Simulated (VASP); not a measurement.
# CaSnF4 (P4/mmm) in VASP: a series of runs

CaSnF4 is run at these levels: r2SCAN; tasks: single point.

All numbers are computed with VASP 6.6.1; they aren't measurements. Logs are shortened: lines on timing, memory, paths and dates and some standing lists are left out, and cuts for length are marked.

## 1. The cell of the first run

The structure is tetragonal, space group P4/mmm (No. 123). The conventional cell has a = 3.895 Å, b = 3.895 Å, c = 5.622 Å, α = 90.00°, β = 90.00°, γ = 90.00°. Ca (site symmetry 4/mmm) has 8 F at 2.35 Å within 3.1 Å. Within 3.2 Å of Sn (site symmetry 4/mmm) lie 8 F at 2.45 Å. Within 3.1 Å of F (site symmetry 2mm) lie 2 Ca at 2.35 Å and 2 Sn at 2.45 Å and 6 F at 2.63 to 2.99 Å.

## 2. Single point, r2SCAN

The input, POSCAR:

```
CaSnF4
1.0
    3.8947786389      0.0000000000      0.0000000000
    0.0000000000      3.8947786389      0.0000000000
    0.0000000000      0.0000000000      5.6220176145
Ca Sn F
1 1 4
Direct
    0.0000000000      0.0000000000      0.5000000000
    0.5000000000      0.5000000000      0.0000000000
    0.5000000000      0.0000000000      0.2657380000
    0.5000000000      0.0000000000      0.7342620000
    0.0000000000      0.5000000000      0.7342620000
    0.0000000000      0.5000000000      0.2657380000
```

The input, INCAR.step1:

```
PREC = Accurate
ENCUT = 520
ISMEAR = 0
SIGMA = 0.01
LREAL = False
LASPH = True
NELM = 80
NBANDS = 35
GGA = PE
ALGO = Normal
EDIFF = 1E-4
LWAVE = True
LCHARG = False
```

The input, INCAR.step2:

```
PREC = Accurate
ENCUT = 520
EDIFF = 1E-7
ISMEAR = 0
SIGMA = 0.01
LREAL = False
LASPH = True
NELM = 80
ALGO = Normal
ISIF = 2
LWAVE = False
LCHARG = False
METAGGA = R2SCAN
LMIXTAU = True
NBANDS = 35
ISTART = 1
```

The input, KPOINTS:

```
regular mesh
0
Gamma
  6 6 4
```

Potentials or basis: VASP PAW PBE potentials, release 64 (Ca_sv, Sn_d, F).

Started as:

```
cat potpaw_PBE.64/Ca_sv/POTCAR potpaw_PBE.64/Sn_d/POTCAR potpaw_PBE.64/F/POTCAR > POTCAR
cp INCAR.step1 INCAR
mpirun -np 1 vasp_std > vasp.out
cp INCAR.step2 INCAR
mpirun -np 1 vasp_std > vasp.out
```

OUTCAR:

```text
PREC = Accurate
   ENCUT = 520
   EDIFF = 1E-7
   ISMEAR = 0
   LREAL = False
   LASPH = True
   NELM = 80
   ISIF = 2
   METAGGA = R2SCAN
   ISTART = 1

 ion  position               nearest neighbor table
   1  0.000  0.000  0.500-   3 2.35   4 2.35   5 2.35   6 2.35   5 2.35   6 2.35   3 2.35   4 2.35

   2  0.500  0.500  0.000-   3 2.45   4 2.45   5 2.45   6 2.45   3 2.45   4 2.45   5 2.45   6 2.45

   3  0.500  0.000  0.266-   1 2.35   1 2.35   2 2.45   2 2.45
   4  0.500  0.000  0.734-   1 2.35   1 2.35   2 2.45   2 2.45
   5  0.000  0.500  0.734-   1 2.35   1 2.35   2 2.45   2 2.45
   6  0.000  0.500  0.266-   1 2.35   1 2.35   2 2.45   2 2.45

  LATTYP: Found a simple tetragonal cell.
 ALAT       =     3.8947786389
 C/A-ratio  =     1.4434755183

  Lattice vectors:

 A1 = (   3.8947786389,   0.0000000000,   0.0000000000)
 A2 = (   0.0000000000,   3.8947786389,   0.0000000000)
 A3 = (   0.0000000000,   0.0000000000,   5.6220176145)

Analysis of symmetry for initial positions (statically):
=====================================================================
 Subroutine PRICEL returns:
 Original cell was already a primitive cell.

 Routine SETGRP: Setting up the symmetry group for a
 simple tetragonal supercell.

 Subroutine GETGRP returns: Found 16 space group operations
 (whereof 16 operations were pure point group operations)
 out of a pool of 16 trial point group operations.

The static configuration has the point symmetry D_4h.

Analysis of symmetry for dynamics (positions and initial velocities):
=====================================================================
 Subroutine PRICEL returns:
 Original cell was already a primitive cell.

 Routine SETGRP: Setting up the symmetry group for a
 simple tetragonal supercell.

 Subroutine GETGRP returns: Found 16 space group operations
 (whereof 16 operations were pure point group operations)
 out of a pool of 16 trial point group operations.

The dynamic configuration has the point symmetry D_4h.

 Subroutine INISYM returns: Found 16 space group operations
 (whereof 16 operations are pure point group operations),
 and found     1 'primitive' translations

----------------------------------------------------------------------------------------

                                     Primitive cell

[... 99 lines left out ...]
   LREAL  =      F    real-space projection
   EDIFFG = 0.1E-05   stopping-criterion for IOM
   NSW    =      0    number of steps for IOM
   IBRION =     -1    ionic relax: 0-MD 1-quasi-New 2-CG
   NFREE  =      0    steps in history (QN), initial steepest desc. (CG)
   ISIF   =      2    stress and relaxation
   ISYM   =      2    0-nonsym 1-usesym 2-fastsym
   POTIM  = 0.5000    time-step for ionic-motion
   TEBEG  =    0.0;   TEEND  =   0.0 temperature during run
   PSTRESS=    0.0 pullay stress
   NELECT =      52.0000    total number of electrons
   NUPDOWN=      -1.0000    fix difference up-down
   EMIN   =  10.00;   EMAX   =-10.00  energy-range for DOS
   EFERMI =   0.00;   METHOD = LEGACY
   ISMEAR =     0;   SIGMA  =   0.01  broadening in eV -4-tet -1-fermi 0-gaus
   EFERMI_NEDOS =   21; number of points for ismear=-14 and -15
   IALGO  =     38    algorithm
   IMIX   =      4    mixing-type and parameters
     AMIX     =   0.40;   BMIX     =  1.00
     AMIX_MAG =   1.60;   BMIX_MAG =  1.00
  volume/ion in A,a.u.               =      14.21        95.92
  Fermi-wavevector in a.u.,A,eV,Ry     =   1.388215  2.623346 26.220339  1.927141
  Thomas-Fermi vector in A             =   2.512362
   LORBIT       =      0    0 simple, 1 ext, 2 COOP (PROOUT), +10 PAW based schemes
   METAGGA = R2SCAN    functional components
   LHFCALC =     F    Hartree Fock is set to
   AEXX    =    0.0000 exact exchange contribution
   IVDW    =     0    specifies the selected vdW correction
   LEPSILON=     F    determine dielectric tensor
   LRPA    =     F    only Hartree local field effects (RPA)
 non-spin polarized calculation
 Gauss-broadening in eV      SIGMA  =   0.01
  energy-cutoff  :      520.00
  volume of cell :       85.28
 maximum number of plane-waves:      2324
 NGX is ok and might be reduce to    30
   NGX = 15   NGY = 15   NGZ = 21

 number of electron      52.0000012 magnetization

 Free energy of the ion-electron system (eV)
  ---------------------------------------------------
  ext. energy  EPLUGINS =         0.00000000
  ---------------------------------------------------
  free energy    TOTEN  =       -63.57091073 eV

  energy without entropy =      -63.57091073  energy(sigma->0) =      -63.57091073

 E-fermi :   3.1918     XC(G=0): -10.4751

 val. band max:        3.0540460118   @ k =   0.5000   0.5000   0.5000
 cond. band min:       6.6728430797   @ k =   0.0000   0.0000   0.5000
 fundamental gap:      3.6187970679
 Fermi energy:         3.1918152929

 k-point     1 :       0.0000    0.0000    0.0000
  band No.  band energies     occupation
      1     -37.2610      2.00000
      2     -21.3808      2.00000
      3     -21.3362      2.00000
      4     -20.9061      2.00000
      5     -20.5608      2.00000
      6     -17.8778      2.00000
[... 901 lines left out ...]
     34      11.8789      0.00000
     35      13.4335      0.00000

 [... further k-points ...]

------------------------ aborting loop because EDIFF is reached ----------------------------------------

  FORCE on cell =-STRESS in cart. coord.  units (eV):
  Direction    XX          YY          ZZ          XY          YZ          ZX
  --------------------------------------------------------------------------------------
  -------------------------------------------------------------------------------------
  Total        2.4119674      2.4119674      2.5395136      0.0000000      0.0000000     -0.0000000
  in kB       45.3131507     45.3131507     47.7093356      0.0000000      0.0000000     -0.0000000
  external PRESSURE =      46.1118790 kB  Pullay stress =       0.0000000 kB

 VOLUME and BASIS-vectors are now :
 -----------------------------------------------------------------------------
  energy-cutoff  :      520.00
  volume of cell :       85.28
      direct lattice vectors                 reciprocal lattice vectors
     3.894778639  0.000000000  0.000000000     0.256754001  0.000000000  0.000000000
     0.000000000  3.894778639  0.000000000     0.000000000  0.256754001  0.000000000
     0.000000000  0.000000000  5.622017614     0.000000000  0.000000000  0.177872086

 POSITION                                       TOTAL-FORCE (eV/Angst)
 -----------------------------------------------------------------------------------
      0.00000      0.00000      2.81101         0.000000     -0.000000      0.000000
      1.94739      1.94739      0.00000         0.000000     -0.000000      0.000000
      1.94739      0.00000      1.49398         0.000000      0.000000      0.010461
      1.94739      0.00000      4.12803         0.000000      0.000000     -0.010461
      0.00000      1.94739      4.12803        -0.000000     -0.000000     -0.010461
      0.00000      1.94739      1.49398         0.000000      0.000000      0.010461
 -----------------------------------------------------------------------------------
    total drift:                                0.000000      0.000000     -0.000000

  FREE ENERGIE OF THE ION-ELECTRON SYSTEM (eV)
  ---------------------------------------------------
  free  energy   TOTEN  =       -63.5709107298 eV

  energy  without entropy=      -63.5709107298  energy(sigma->0) =      -63.57091073
```

OUTCAR.step1:

```text
PREC = Accurate
   ENCUT = 520
   ISMEAR = 0
   LREAL = False
   LASPH = True
[... 1151 lines left out ...]
      1.94739      0.00000      1.49398         0.000000      0.000000      0.014588
      1.94739      0.00000      4.12803         0.000000      0.000000     -0.014588
      0.00000      1.94739      4.12803        -0.000000     -0.000000     -0.014588
      0.00000      1.94739      1.49398        -0.000000     -0.000000      0.014588
 -----------------------------------------------------------------------------------
    total drift:                                0.000000      0.000000     -0.000000

  FREE ENERGIE OF THE ION-ELECTRON SYSTEM (eV)
  ---------------------------------------------------
  free  energy   TOTEN  =       -31.2016133349 eV

  energy  without entropy=      -31.2016133349  energy(sigma->0) =      -31.20161333
```

OSZICAR.step1:

```text
N       E                     dE             d eps       ncg     rms          rms(c)
DAV:   1     0.675657374160E+03    0.67566E+03   -0.26862E+04  2187   0.190E+03
DAV:   2     0.574515355719E+02   -0.61821E+03   -0.58297E+03  2375   0.553E+02
DAV:   3    -0.294300995306E+02   -0.86882E+02   -0.85692E+02  2335   0.188E+02
DAV:   4    -0.344271567370E+02   -0.49971E+01   -0.49815E+01  3217   0.424E+01
DAV:   5    -0.345648066151E+02   -0.13765E+00   -0.13749E+00  3110   0.566E+00    0.111E+01
DAV:   6    -0.312733120609E+02    0.32915E+01   -0.12178E+01  2804   0.225E+01    0.402E+00
DAV:   7    -0.312112437277E+02    0.62068E-01   -0.60450E-01  2737   0.548E+00    0.226E+00
DAV:   8    -0.311916910619E+02    0.19553E-01   -0.16645E-01  2751   0.602E+00    0.395E-01
DAV:   9    -0.311983618163E+02   -0.66708E-02   -0.34203E-02  2720   0.129E+00    0.170E-01
DAV:  10    -0.312011498534E+02   -0.27880E-02   -0.44210E-03  2685   0.626E-01    0.737E-02
DAV:  11    -0.312014972333E+02   -0.34738E-03   -0.69577E-04  2306   0.180E-01    0.302E-02
DAV:  12    -0.312016104708E+02   -0.11324E-03   -0.13864E-04  1884   0.720E-02    0.516E-03
DAV:  13    -0.312016133349E+02   -0.28641E-05   -0.97032E-06  1472   0.230E-02
   1 F= -.31201613E+02 E0= -.31201613E+02  d E =-.305036E-49
```

Run time: 2.5 min. Hardware: 1 thread of Intel Xeon 6975P-C (Granite Rapids), shared host; peak memory 0.25 GiB.

Results:

```yaml
Free_energy: -63.5709 eV
Pressure: 4.6 GPa
Largest_force: 0.010 eV/Å
Band_gap_on_the_k_mesh: 3.62 eV, indirect (least direct gap 4.04 eV)
```

Forces in eV/Å, atoms in the order of the input:
```
Ca   0.000  0.000  0.000
Sn   0.000  0.000  0.000
F    0.000  0.000  0.010
F    0.000  0.000 -0.010
F    0.000  0.000 -0.010
F    0.000  0.000  0.010
```

Caveat: the PAW data sets were made with another functional, which shifts forces and pressure a little; spin-orbit coupling is left out, which moves the levels of the heavy elements.

## 3. Single point, r2SCAN

This run uses another cell than the first one, of 14.63 Å³/atom, 1.029 times its volume.

POSCAR, as its differences from that of step 2:

```diff
@@ -2,5 +2,5 @@
 1.0
-    3.8947786389      0.0000000000      0.0000000000
-    0.0000000000      3.8947786389      0.0000000000
-    0.0000000000      0.0000000000      5.6220176145
+    3.9320515126      0.0000000000      0.0000000000
+    0.0000000000      3.9320515126      0.0000000000
+    0.0000000000      0.0000000000      5.6758200953
 Ca Sn F
```

The input, INCAR.step1:

```
SYSTEM = CaSnF4
ALGO = Normal
EDIFF = 1E-4
ENCUT = 520
GGA = PE
ISMEAR = 0
LASPH = .TRUE.
LCHARG = .FALSE.
LREAL = .FALSE.
LWAVE = .TRUE.
NBANDS = 35
NELM = 100
PREC = Accurate
SIGMA = 0.01
```

The input, INCAR.step2:

```
SYSTEM = CaSnF4
ALGO = Normal
EDIFF = 1E-7
ENCUT = 520
ISIF = 2
ISMEAR = 0
ISTART = 1
LASPH = .TRUE.
LCHARG = .FALSE.
LMIXTAU = .TRUE.
LREAL = .FALSE.
LWAVE = .FALSE.
METAGGA = R2SCAN
NBANDS = 35
NELM = 100
PREC = Accurate
SIGMA = 0.01
```

The input, KPOINTS:

```
k-points
0
G
  6 6 4
  0 0 0
```

Potentials or basis: VASP PAW PBE potentials, release 64 (Ca_sv, Sn_d, F).

Started as:

```
cat potpaw_PBE.64/Ca_sv/POTCAR potpaw_PBE.64/Sn_d/POTCAR potpaw_PBE.64/F/POTCAR > POTCAR
cp INCAR.step1 INCAR
mpirun -np 1 vasp_std > vasp.out
cp INCAR.step2 INCAR
mpirun -np 1 vasp_std > vasp.out
```

It took 2.5 min on 1 thread of Intel Xeon 6975P-C (Granite Rapids), shared host; peak memory 0.25 GiB.

The run converged. Its results:

```
Free energy            : -63.6249 eV
Pressure               : 1.8 GPa
Largest force          : 0.012 eV/Å
Band gap on the k mesh : 3.70 eV, indirect (least direct gap 4.11 eV)
```

Forces on the atoms (eV/Å):
```
Ca   0.000  0.000  0.000
Sn   0.000  0.000  0.000
F    0.000  0.000 -0.012
F    0.000  0.000  0.012
F    0.000  0.000  0.012
F    0.000  0.000 -0.012
```

Levels at points of the mesh, in eV from the valence-band top:
```csv
k point,band 23,band 24,band 25,band 26,band 27,band 28,band 29,band 30
"(0.00, 0.00, 0.00)",-3.30,-3.30,-3.16,-1.89,4.95,6.09,6.51,6.51
"(0.50, 0.00, 0.00)",-3.91,-3.46,-3.26,-0.36,3.75,6.44,6.84,6.97
"(0.50, 0.50, 0.00)",-3.18,-3.11,-3.08,-0.35,4.85,4.85,6.31,6.31
"(0.00, 0.00, 0.50)",-3.48,-3.28,-3.28,-0.87,3.70,6.54,6.54,6.74
"(0.50, 0.00, 0.50)",-4.03,-3.90,-3.86,-0.10,4.32,5.86,7.07,7.08
"(0.50, 0.50, 0.50)",-3.19,-3.16,-3.07,0.00,4.99,4.99,6.27,7.37
```

Caveat: the PAW data sets were made with another functional, which shifts forces and pressure a little; spin-orbit coupling is left out, which moves the levels of the heavy elements.

[end of part 1 of 2]
